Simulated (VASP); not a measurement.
# A first-principles U for FeSe2 (Ferroselite)

What U does FeSe2 (Ferroselite) call for? The start is a cell from a database of measured crystal structures.

Calculated with VASP 6.6.1; PBEsol, spin-polarised from an antiferromagnetic start; plane waves and PAW (Fe, Fe, Se), in the first sound run; inputs show where later runs differ.

Report form: the programs' logs are mostly left out.

The database entry behind the starting cell differs from later determinations by our own check (old inner coordinates), so it need not match the best structure at ambient conditions.

**1. Starting point**

It takes space group Pnnm (No. 58, orthorhombic). The conventional cell has a = 4.800 Å, b = 5.782 Å, c = 3.583 Å, α = 90.00°, β = 90.00°, γ = 90.00°. Nearest to Fe lie 6 Se at 2.37 to 2.38 Å. Nearest to Se lie 3 Fe at 2.37 to 2.38 Å and 1 Se at 2.54 Å. Farther neighbours and most contacts between anions are not listed.

**2. Ground state**

The shifted atom is typed as a species of its own, and density and orbitals are saved as the common start.

INCAR reads:

```
SYSTEM = FeSe2
PREC = Accurate
ENCUT = 350
EDIFF = 1E-06
NELM = 150
ISMEAR = 0
SIGMA = 0.05
LREAL = .FALSE.
ALGO = Normal
GGA = PS
NBANDS = 56
ISPIN = 2
MAGMOM = 3 -3 3 -3 0 0 0 0 0 0 0 0
LASPH = .TRUE.
LMAXMIX = 4
LORBIT = 11
LWAVE = .TRUE.
LCHARG = .TRUE.
KPAR = 2
NCORE = 2
AMIX = 0.2
BMIX = 1E-04
AMIX_MAG = 0.8
BMIX_MAG = 1E-04
```

POSCAR reads:

```
FeSe2
1.0
    4.8002000000      0.0000000000      0.0000000000
    0.0000000000     11.5646000000      0.0000000000
    0.0000000000      0.0000000000      3.5834000000
Fe Fe Se
1 3 8
Direct
    0.5000000000      0.2500000000      0.5000000000
    0.5000000000      0.7500000000      0.5000000000
    0.0000000000      0.0000000000      0.0000000000
    0.0000000000      0.5000000000      0.0000000000
    0.2873000000      0.4350500000      0.5000000000
    0.2873000000      0.9350500000      0.5000000000
    0.7127000000      0.0649500000      0.5000000000
    0.7127000000      0.5649500000      0.5000000000
    0.7873000000      0.3149500000      0.0000000000
    0.7873000000      0.8149500000      0.0000000000
    0.2127000000      0.1850500000      0.0000000000
    0.2127000000      0.6850500000      0.0000000000
```

KPOINTS reads:

```
Automatic mesh
0
Gamma
3 2 4
0 0 0
```

PAW data sets: Fe, Fe and Se (PBE family, release 64).

The run is started by

```sh
mpirun -np 4 vasp_std
```

Wall time 39 s (4 MPI ranks of Intel Xeon 6975P-C (Granite Rapids), shared host); peak memory 0.84 GiB; 2.3 min of CPU time.

The gap is read on the k-mesh alone, so it is an upper bound where the band edges lie off the mesh. The PAW data sets were made with PBE, which is usual practice but a small mismatch for other functionals.

A gap read on the k-mesh alone can miss the band edges.

Numbers from this step:

```
electronic cycles              : 21
electrons                      : 80
free energy (TOTEN)            : -71.9110 eV
Fermi energy                   : 6.119 eV
metallic                       : no
gap on the k-mesh              : 0.2453 eV
least direct gap on the k-mesh : 0.7658 eV
```

The spin moment in the PAW sphere vanishes on all atoms.

Force by atom:

```tsv
atom	x (eV/Å)	y (eV/Å)	z (eV/Å)	size
Fe1	0.000	0.000	0.000	0.000
Fe2	0.000	0.000	0.000	0.000
Fe3	0.000	0.000	0.000	0.000
Fe4	0.000	0.000	0.000	0.000
Se5	-0.367	-0.164	0.000	0.403
Se6	-0.367	-0.164	0.000	0.402
Se7	0.367	0.165	0.000	0.403
Se8	0.367	0.164	0.000	0.402
Se9	-0.367	0.164	0.000	0.402
Se10	-0.367	0.164	0.000	0.402
Se11	0.367	-0.164	0.000	0.402
Se12	0.367	-0.164	0.000	0.402
```

**3. Shifted potential, frozen density, alpha -0.2**

This step: PBEsol, with a shift of one shell's potential, spin-polarised from an antiferromagnetic start; plane waves and PAW (Fe, Fe, Se) (VASP 6.6.1).

With the density held, the shell's charge shows the bare response.

INCAR: that of step 2 with these lines changed.

```diff
@@ -16,4 +16,4 @@
 LORBIT = 11
-LWAVE = .TRUE.
-LCHARG = .TRUE.
+LWAVE = .FALSE.
+LCHARG = .FALSE.
 KPAR = 2
@@ -24 +24,7 @@
 BMIX_MAG = 1E-04
+LDAU = .TRUE.
+LDAUTYPE = 3
+LDAUL = 2 -1 -1
+LDAUU = -0.2 0 0
+LDAUJ = -0.2 0 0
+ICHARG = 11
```

POSCAR is that of step 2.

KPOINTS is that of step 2.

The run starts from files that an earlier step left in the folder.

The run is started by

```sh
mpirun -np 4 vasp_std
```

The job ended after 10 s (4 MPI ranks; peak memory 0.82 GiB; 35 s of CPU time).

Numbers from this step:

```yaml
electronic_cycles: 4
free_energy_toten: -70.6309 eV
fermi_energy: 6.147 eV
gap_on_the_k_mesh: 0.2495 eV
least_direct_gap_on_the_k_mesh: 0.6210 eV
```

Energy at zero smearing: -70.63094 eV.

**4. Shifted potential, relaxed density, alpha -0.2**

With self-consistency the other electrons screen the shift.

INCAR: that of step 3 with these lines changed.

```diff
@@ -29,2 +29 @@
 LDAUJ = -0.2 0 0
-ICHARG = 11
```

POSCAR is that of step 3.

KPOINTS is that of step 3.

The run is started by

```sh
mpirun -np 4 vasp_std
```

Elapsed: 27 s, on 4 MPI ranks; peak memory 0.85 GiB.

Numbers from this step:

| Property | Result |
| --- | --- |
| electronic cycles | 10 |
| free energy (TOTEN) | -70.6158 eV |
| Fermi energy | 6.129 eV |
| gap on the k-mesh | 0.2496 eV |
| least direct gap on the k-mesh | 0.7524 eV |

Force by atom:

```tsv
atom	x (eV/Å)	y (eV/Å)	z (eV/Å)	size
Fe1	0.000	0.000	0.000	0.000
Fe2	0.000	0.000	0.000	0.000
Fe3	-0.001	-0.003	0.000	0.003
Fe4	0.001	0.003	0.000	0.003
Se5	-0.388	-0.127	0.000	0.408
Se6	-0.371	-0.167	0.000	0.407
Se7	0.388	0.127	0.000	0.408
Se8	0.371	0.167	0.000	0.407
Se9	-0.334	0.195	0.000	0.387
Se10	-0.368	0.164	0.000	0.403
Se11	0.334	-0.196	0.000	0.387
Se12	0.368	-0.164	0.000	0.403
```

Energy at zero smearing: -70.61578 eV.

The run ends at a pressure of -5.22 GPa, with forces up to 0.41 eV/Å.

**5. Shifted potential, frozen density, alpha -0.1**

INCAR: that of step 4 with these lines changed.

```diff
@@ -27,3 +27,4 @@
 LDAUL = 2 -1 -1
-LDAUU = -0.2 0 0
-LDAUJ = -0.2 0 0
+LDAUU = -0.1 0 0
+LDAUJ = -0.1 0 0
+ICHARG = 11
```

POSCAR is that of step 4.

KPOINTS is that of step 4.

The run starts from files that an earlier step left in the folder.

The run is started by

```sh
mpirun -np 4 vasp_std
```

The job ended after 10 s (4 MPI ranks; peak memory 0.81 GiB; 34 s of CPU time).

Numbers from this step:

```yaml
electronic_cycles: 3
free_energy_toten: -71.2662 eV
fermi_energy: 6.134 eV
gap_on_the_k_mesh: 0.2488 eV
least_direct_gap_on_the_k_mesh: 0.6979 eV
```

Energy at zero smearing: -71.26619 eV.

**6. Shifted potential, relaxed density, alpha -0.1**

INCAR: that of step 5 with these lines changed.

```diff
@@ -29,2 +29 @@
 LDAUJ = -0.1 0 0
-ICHARG = 11
```

POSCAR is that of step 5.

KPOINTS is that of step 5.

The run is started by

```sh
mpirun -np 4 vasp_std
```

The job ended after 28 s (4 MPI ranks; peak memory 0.85 GiB; 96 s of CPU time).

Numbers from this step:

```
electronic cycles              : 10
free energy (TOTEN)            : -71.2625 eV
Fermi energy                   : 6.124 eV
gap on the k-mesh              : 0.2475 eV
least direct gap on the k-mesh : 0.7600 eV
```

Force by atom:

```tsv
atom	x (eV/Å)	y (eV/Å)	z (eV/Å)	size
Fe1	0.000	0.000	0.000	0.000
Fe2	0.000	0.000	0.000	0.000
Fe3	0.000	-0.002	0.000	0.002
Fe4	0.000	0.002	0.000	0.002
Se5	-0.378	-0.146	0.000	0.405
Se6	-0.370	-0.166	0.000	0.405
Se7	0.378	0.146	0.000	0.405
Se8	0.370	0.166	0.000	0.405
Se9	-0.351	0.180	0.000	0.394
Se10	-0.368	0.164	0.000	0.403
Se11	0.351	-0.180	0.000	0.394
Se12	0.368	-0.164	0.000	0.403
```

Energy at zero smearing: -71.26245 eV.

The run ends at a pressure of -5.30 GPa, with forces up to 0.41 eV/Å.

**7. Shifted potential, frozen density, alpha 0.1**

INCAR: that of step 6 with these lines changed.

```diff
@@ -27,3 +27,4 @@
 LDAUL = 2 -1 -1
-LDAUU = -0.1 0 0
-LDAUJ = -0.1 0 0
+LDAUU = 0.1 0 0
+LDAUJ = 0.1 0 0
+ICHARG = 11
```

POSCAR is that of step 6.

KPOINTS is that of step 6.

The WAVECAR or CHGCAR of an earlier step is read.

The run is started by

```sh
mpirun -np 4 vasp_std
```

Wall time 10 s (4 MPI ranks); peak memory 0.82 GiB; 34 s of CPU time.

Energy at zero smearing: -72.56513 eV.

**8. Shifted potential, relaxed density, alpha 0.1**

INCAR: that of step 7 with these lines changed.

```diff
@@ -29,2 +29 @@
 LDAUJ = 0.1 0 0
-ICHARG = 11
```

POSCAR is that of step 7.

KPOINTS is that of step 7.

The run is started by

```sh
mpirun -np 4 vasp_std
```

Wall time 26 s (4 MPI ranks); peak memory 0.84 GiB; 95 s of CPU time.

Energy at zero smearing: -72.56144 eV.

The run ends at a pressure of -5.48 GPa, with forces up to 0.41 eV/Å.

**9. Shifted potential, frozen density, alpha 0.2**

INCAR: that of step 8 with these lines changed.

```diff
@@ -27,3 +27,4 @@
 LDAUL = 2 -1 -1
-LDAUU = 0.1 0 0
-LDAUJ = 0.1 0 0
+LDAUU = 0.2 0 0
+LDAUJ = 0.2 0 0
+ICHARG = 11
```

POSCAR is that of step 8.

KPOINTS is that of step 8.

The WAVECAR or CHGCAR of an earlier step is read.

The run is started by

```sh
mpirun -np 4 vasp_std
```

Elapsed: 9.6 s, on 4 MPI ranks; peak memory 0.82 GiB; 36 s of CPU time.

Energy at zero smearing: -73.22840 eV.

**10. Shifted potential, relaxed density, alpha 0.2**

INCAR: that of step 9 with these lines changed.

```diff
@@ -29,2 +29 @@
 LDAUJ = 0.2 0 0
-ICHARG = 11
```

POSCAR is that of step 9.

KPOINTS is that of step 9.

The run is started by

```sh
mpirun -np 4 vasp_std
```

Elapsed: 24 s, on 4 MPI ranks; peak memory 0.86 GiB.

Energy at zero smearing: -73.21380 eV.

The run ends at a pressure of -5.56 GPa, with forces up to 0.42 eV/Å.

**11. Summary**

This step: linear-response U, PBEsol; plane waves and PAW (VASP 6.6.1).

Derived from the runs above.

This step gave:

```
bare response          : 0.9320 e/eV
screened response      : 0.1850 e/eV
U from linear response : 4.332 eV
```

The electrons in the shell of the shifted atom by potential shift:

```tsv
potential shift (eV)	frozen density (e)	relaxed density (e)
-0.200	6.27	6.43
-0.100	6.37	6.44
0.000	6.46	6.46
0.100	6.55	6.48
0.200	6.64	6.5
```

**12. Results**

```
U from linear response : 4.33 eV
bare response          : 0.932 e/eV
screened response      : 0.185 e/eV
```

Linear response gives U = 4.3 eV for the d shell of Fe. U = 1/χ − 1/χ₀, with χ the screened and χ₀ the bare slope of the shell's charge; in this program a positive shift raises the charge. The charges are printed to three decimals, which adds noise to both slopes. The value belongs to this projector sphere, magnetic state and cell; a small cell changes it, since the images are shifted too. The bare response exceeds the screened one, as it must for a positive U.

[Lines on the potential files, build, host, timing and source positions are cut from VASP's logs without a mark.]

[Logs are printed without paths, hosts, clocks, repeated set-up lines and the standing remarks that a program may print on its own settings, such as how far it seeks lower states.]

[Hosts, paths, dates, database ids (printed as entryN), source tags and the programs' standing remarks are cut or masked in the printed files.]

[Runs that stopped without an error message from VASP are left out.]

[In band tables of VASP the shares of atoms and orbitals are scaled to a sum of 1 inside the atoms' spheres.]
